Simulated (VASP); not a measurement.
# B16As15 (a cell with a defect) in VASP: further runs, part 3 of 3

VASP 6.6.1. The steps go on from the part before.

## 6. Single point, PBE

File INCAR:

```
SYSTEM = B16As15
ALGO = Normal
EDIFF = 1E-6
ENCUT = 420
GGA = PE
GGA_COMPAT = .FALSE.
ISIF = 2
ISMEAR = -1
LASPH = .TRUE.
LCHARG = .FALSE.
LREAL = Auto
LWAVE = .FALSE.
NBANDS = 82
NELECT = 120.0
NELM = 120
PREC = Accurate
SIGMA = 0.01
```

File KPOINTS:

```
Automatic mesh
0
Gamma
  1 1 1
  0.25 0.25 0.25
```

File POSCAR:

```
B16As15
1.0
   -4.8093417967      4.8093417967     -4.8093417967
    4.8093417967      4.8093417967      4.8093417967
    4.8093417967     -4.8093417967     -4.8093417967
B As
16 15
Direct
    0.0000000000      0.0000000000      0.7500000000
    0.0000000000      0.2500000000      0.5000000000
    0.0000000000      0.5000000000      0.2500000000
    0.0000000000      0.7500000000      0.0000000000
    0.2500000000      0.0000000000      0.5000000000
    0.2500000000      0.2500000000      0.2500000000
    0.2500000000      0.5000000000      0.0000000000
    0.2500000000      0.7500000000      0.7500000000
    0.5000000000      0.0000000000      0.2500000000
    0.5000000000      0.2500000000      0.0000000000
    0.5000000000      0.5000000000      0.7500000000
    0.5000000000      0.7500000000      0.5000000000
    0.7500000000      0.0000000000      0.0000000000
    0.7500000000      0.2500000000      0.7500000000
    0.7500000000      0.5000000000      0.5000000000
    0.7500000000      0.7500000000      0.2500000000
    0.0000000000      0.0000000000      0.0000000000
    0.0000000000      0.2500000000      0.7500000000
    0.0000000000      0.5000000000      0.5000000000
    0.0000000000      0.7500000000      0.2500000000
    0.2500000000      0.0000000000      0.7500000000
    0.2500000000      0.2500000000      0.5000000000
    0.2500000000      0.5000000000      0.2500000000
    0.2500000000      0.7500000000      0.0000000000
    0.5000000000      0.0000000000      0.5000000000
    0.5000000000      0.2500000000      0.2500000000
    0.5000000000      0.5000000000      0.0000000000
    0.5000000000      0.7500000000      0.7500000000
    0.7500000000      0.0000000000      0.2500000000
    0.7500000000      0.2500000000      0.0000000000
    0.7500000000      0.7500000000      0.5000000000
```

Potentials or basis: VASP PAW PBE potentials, release 64 (B, As).

On the command line:

```bash
> cat potpaw_PBE.64/B/POTCAR potpaw_PBE.64/As/POTCAR > POTCAR
> mpirun -np 1 vasp_std > vasp.out
```

OUTCAR:

```text
SYSTEM = B16As15
   EDIFF = 1E-6
   ENCUT = 420
   GGA = PE
   ISIF = 2
   ISMEAR = -1
   LASPH = .TRUE.
   LREAL = Auto
   NELECT = 120.0
   NELM = 120
   PREC = Accurate

 ion  position               nearest neighbor table
   1  0.000  0.000  0.750-  17 2.08  18 2.08  21 2.08  31 2.08
   2  0.000  0.250  0.500-  18 2.08  19 2.08  22 2.08  29 2.08
   3  0.000  0.500  0.250-  19 2.08  20 2.08  23 2.08  30 2.08
   4  0.000  0.750  0.000-  17 2.08  20 2.08  24 2.08
   5  0.250  0.000  0.500-  20 2.08  21 2.08  22 2.08  25 2.08
   6  0.250  0.250  0.250-  17 2.08  22 2.08  23 2.08  26 2.08
   7  0.250  0.500  0.000-  18 2.08  23 2.08  24 2.08  27 2.08
   8  0.250  0.750  0.750-  19 2.08  21 2.08  24 2.08  28 2.08
   9  0.500  0.000  0.250-  24 2.08  25 2.08  26 2.08  29 2.08
  10  0.500  0.250  0.000-  21 2.08  26 2.08  27 2.08  30 2.08
  11  0.500  0.500  0.750-  22 2.08  27 2.08  28 2.08
  12  0.500  0.750  0.500-  23 2.08  25 2.08  28 2.08  31 2.08
  13  0.750  0.000  0.000-  17 2.08  28 2.08  29 2.08  30 2.08
  14  0.750  0.250  0.750-  18 2.08  25 2.08  30 2.08
  15  0.750  0.500  0.500-  19 2.08  26 2.08  31 2.08
  16  0.750  0.750  0.250-  20 2.08  27 2.08  29 2.08  31 2.08
  17  0.000  0.000  0.000-   1 2.08   4 2.08   6 2.08  13 2.08
  18  0.000  0.250  0.750-   1 2.08   2 2.08   7 2.08  14 2.08
  19  0.000  0.500  0.500-   2 2.08   3 2.08   8 2.08  15 2.08
  20  0.000  0.750  0.250-   3 2.08   4 2.08   5 2.08  16 2.08
  21  0.250  0.000  0.750-   1 2.08   5 2.08   8 2.08  10 2.08
[... 8 lines left out ...]
  30  0.750  0.250  0.000-   3 2.08  10 2.08  13 2.08  14 2.08
  31  0.750  0.750  0.500-   1 2.08  12 2.08  15 2.08  16 2.08

  LATTYP: Found a body centered cubic cell.
 ALAT       =     9.6186835934

  Lattice vectors:

 A1 = (  -4.8093417967,   4.8093417967,  -4.8093417967)
 A2 = (   4.8093417967,   4.8093417967,   4.8093417967)
 A3 = (   4.8093417967,  -4.8093417967,  -4.8093417967)

Analysis of symmetry for initial positions (statically):
=====================================================================
 Subroutine PRICEL returns:
 Original cell was already a primitive cell.

 Routine SETGRP: Setting up the symmetry group for a
 body centered cubic supercell.

 Subroutine GETGRP returns: Found 24 space group operations
 (whereof  2 operations were pure point group operations)
 out of a pool of 48 trial point group operations.

The static configuration has the point symmetry C_1h.
 The point group associated with its full space group is T_d .

Analysis of symmetry for dynamics (positions and initial velocities):
=====================================================================
 Subroutine PRICEL returns:
 Original cell was already a primitive cell.

 Routine SETGRP: Setting up the symmetry group for a
 body centered cubic supercell.

 Subroutine GETGRP returns: Found 24 space group operations
 (whereof  2 operations were pure point group operations)
 out of a pool of 48 trial point group operations.

The dynamic configuration has the point symmetry C_1h.
 The point group associated with its full space group is T_d .

 Subroutine INISYM returns: Found 24 space group operations
 (whereof  2 operations are pure point group operations),
 and found     1 'primitive' translations

[... 104 lines left out ...]

 Found      1 irreducible k-points:

 Following reciprocal coordinates:
            Coordinates               Weight
  0.250000  0.250000  0.250000      2.000000
   k-points           NKPTS =      1   k-points in BZ     NKDIM =      1   number of bands    NBANDS=     82
   number of dos      NEDOS =    301   number of ions     NIONS =     31
   total plane-waves  NPLWV = 175616
   dimension x,y,z NGX =    56 NGY =   56 NGZ =   56
   dimension x,y,z NGXF=   112 NGYF=  112 NGZF=  112
   ions per type =              16  15
   NGX,Y,Z   is equivalent  to a cutoff of  11.18, 11.18, 11.18 a.u.
   NGXF,Y,Z  is equivalent  to a cutoff of  22.35, 22.35, 22.35 a.u.
 SYSTEM =  B16As15
   PREC   = accura    normal or accurate (medium, high low for compatibility)
   ISTART =      0    job   : 0-new  1-cont  2-samecut
   ICHARG =      2    charge: 1-file 2-atom 10-const
   ISPIN  =      1    spin polarized calculation?
   LNONCOLLINEAR =      F non collinear calculations
   LSORBIT =      F    spin-orbit coupling
   LASPH  =      T    aspherical Exc in radial PAW
   ENCUT  =  420.0 eV  30.87 Ry    5.56 a.u.  13.92 13.92 13.92*2*pi/ulx,y,z
   NELM   =    120;   NELMIN=  2; NELMDL= -5     # of ELM steps
   EDIFF  = 0.1E-05   stopping-criterion for ELM
   LREAL  =      T    real-space projection
   EDIFFG = 0.1E-04   stopping-criterion for IOM
   NSW    =      0    number of steps for IOM
   IBRION =     -1    ionic relax: 0-MD 1-quasi-New 2-CG
   NFREE  =      0    steps in history (QN), initial steepest desc. (CG)
   ISIF   =      2    stress and relaxation
   ISYM   =      2    0-nonsym 1-usesym 2-fastsym
   POTIM  = 0.5000    time-step for ionic-motion
   TEBEG  =    0.0;   TEEND  =   0.0 temperature during run
   PSTRESS=    0.0 pullay stress
   NELECT =     120.0000    total number of electrons
   NUPDOWN=      -1.0000    fix difference up-down
   EMIN   =  10.00;   EMAX   =-10.00  energy-range for DOS
   EFERMI =   0.00;   METHOD = LEGACY
   ISMEAR =    -1;   SIGMA  =   0.01  broadening in eV -4-tet -1-fermi 0-gaus
   EFERMI_NEDOS =   21; number of points for ismear=-14 and -15
   IALGO  =     38    algorithm
   IMIX   =      4    mixing-type and parameters
     AMIX     =   0.40;   BMIX     =  1.00
     AMIX_MAG =   1.60;   BMIX_MAG =  1.00
  volume/ion in A,a.u.               =      14.35        96.86
  Fermi-wavevector in a.u.,A,eV,Ry     =   1.057701  1.998765 15.221267  1.118732
  Thomas-Fermi vector in A             =   2.192984
   LORBIT       =      0    0 simple, 1 ext, 2 COOP (PROOUT), +10 PAW based schemes
   GGA     = PE    functional components
   LHFCALC =     F    Hartree Fock is set to
   AEXX    =    0.0000 exact exchange contribution
   IVDW    =     0    specifies the selected vdW correction
   LEPSILON=     F    determine dielectric tensor
   LRPA    =     F    only Hartree local field effects (RPA)
 non-spin polarized calculation
  energy-cutoff  :      420.00
  volume of cell :      444.96
 maximum number of plane-waves:      8676
 NGX is ok and might be reduce to    56
   NGX = 27   NGY = 27   NGZ = 27

 number of electron     119.9999997 magnetization

 Free energy of the ion-electron system (eV)
  ---------------------------------------------------
  ext. energy  EPLUGINS =         0.00000000
  ---------------------------------------------------
  free energy    TOTEN  =      -185.47604806 eV

  energy without entropy =     -185.42613363  energy(sigma->0) =     -185.45109085

 E-fermi :   4.3282     XC(G=0): -10.2045

 val. band max:        4.3157828989   @ k =   0.2500   0.2500   0.2500
 cond. band min:       6.4214548676   @ k =   0.2500   0.2500   0.2500
 fundamental gap:      2.1056719687
 Fermi energy:         4.3281687226

 k-point     1 :       0.2500    0.2500    0.2500
  band No.  band energies     occupation
      1      -8.7525      2.00000
      2      -8.7525      2.00000
      3      -8.7525      2.00000
      4      -8.3140      2.00000
      5      -6.5798      2.00000
      6      -6.5798      2.00000
[... 64 lines left out ...]
     71       8.2074      0.00000
     72       8.2074      0.00000
 [bands above 72 left out]

------------------------ aborting loop because EDIFF is reached ----------------------------------------

  FORCE on cell =-STRESS in cart. coord.  units (eV):
  Direction    XX          YY          ZZ          XY          YZ          ZX
  --------------------------------------------------------------------------------------
  -------------------------------------------------------------------------------------
  Total      -31.9060037    -31.9060037    -31.9060037     -0.0000000      0.0000000      0.0000000
  in kB     -114.8857259   -114.8857259   -114.8857259     -0.0000000      0.0000000      0.0000000
  external PRESSURE =    -114.8857259 kB  Pullay stress =       0.0000000 kB

 VOLUME and BASIS-vectors are now :
 -----------------------------------------------------------------------------
  energy-cutoff  :      420.00
  volume of cell :      444.96
      direct lattice vectors                 reciprocal lattice vectors
    -4.809341797  4.809341797 -4.809341797     0.000000000  0.103964330 -0.103964330
     4.809341797  4.809341797  4.809341797     0.103964330  0.103964330  0.000000000
     4.809341797 -4.809341797 -4.809341797     0.103964330  0.000000000 -0.103964330

 POSITION                                       TOTAL-FORCE (eV/Angst)
 -----------------------------------------------------------------------------------
      3.60701     -3.60701     -3.60701         0.069664     -0.107361      0.069664
      3.60701     -1.20234     -1.20234         0.107361      0.069664     -0.069664
      3.60701      1.20234      1.20234         0.069664     -0.069664      0.107361
      3.60701      3.60701      3.60701         0.384098      0.384098     -0.384098
      1.20234     -1.20234     -3.60701        -0.069664      0.107361      0.069664
      1.20234      1.20234     -1.20234        -0.069664     -0.069664     -0.107361
[... 23 lines left out ...]
     -2.40467      4.80934     -2.40467         0.179357      0.424182      0.424182
      2.40467      4.80934     -2.40467         0.179357     -0.424182     -0.424182
 -----------------------------------------------------------------------------------
    total drift:                                0.000020      0.000020     -0.000020

  FREE ENERGIE OF THE ION-ELECTRON SYSTEM (eV)
  ---------------------------------------------------
  free  energy   TOTEN  =      -185.4760480630 eV

  energy  without entropy=     -185.4261336350  energy(sigma->0) =     -185.45109085
```

It took 2.1 min on 1 thread of Intel Xeon 8259CL, shared host; peak memory 0.39 GiB.

What came out:

```
Free energy   : -185.4760 eV
Largest force : 0.665 eV/Å
```

Forces on the atoms (eV/Å):
```
B    0.070 -0.107  0.070
B    0.107  0.070 -0.070
B    0.070 -0.070  0.107
B    0.384  0.384 -0.384
B   -0.070  0.107  0.070
B   -0.070 -0.070 -0.107
B   -0.070  0.070  0.107
B   -0.070 -0.107 -0.070
B    0.107 -0.070  0.070
B    0.070  0.107 -0.070
B    0.384 -0.384  0.384
B    0.070  0.070 -0.107
B   -0.107  0.070  0.070
B   -0.384 -0.384 -0.384
B   -0.384  0.384  0.384
B   -0.107 -0.070 -0.070
As  -0.424 -0.424  0.179
As   0.424  0.179  0.424
As   0.424 -0.424 -0.179
As  -0.424 -0.179  0.424
As   0.000  0.000  0.000
As  -0.179  0.424 -0.424
As   0.000  0.000  0.000
As  -0.179 -0.424  0.424
As   0.424  0.424  0.179
As   0.424 -0.179 -0.424
As  -0.424  0.424 -0.179
As  -0.424  0.179 -0.424
As   0.000  0.000  0.000
As   0.179  0.424  0.424
As   0.179 -0.424 -0.424
```

Caveat: the k points lie up to 0.92 Å⁻¹ apart; the cell carries a net charge on a neutralising background, which shifts energy and pressure; the cell is charged against a uniform background, so pressure and absolute levels hang on convention.
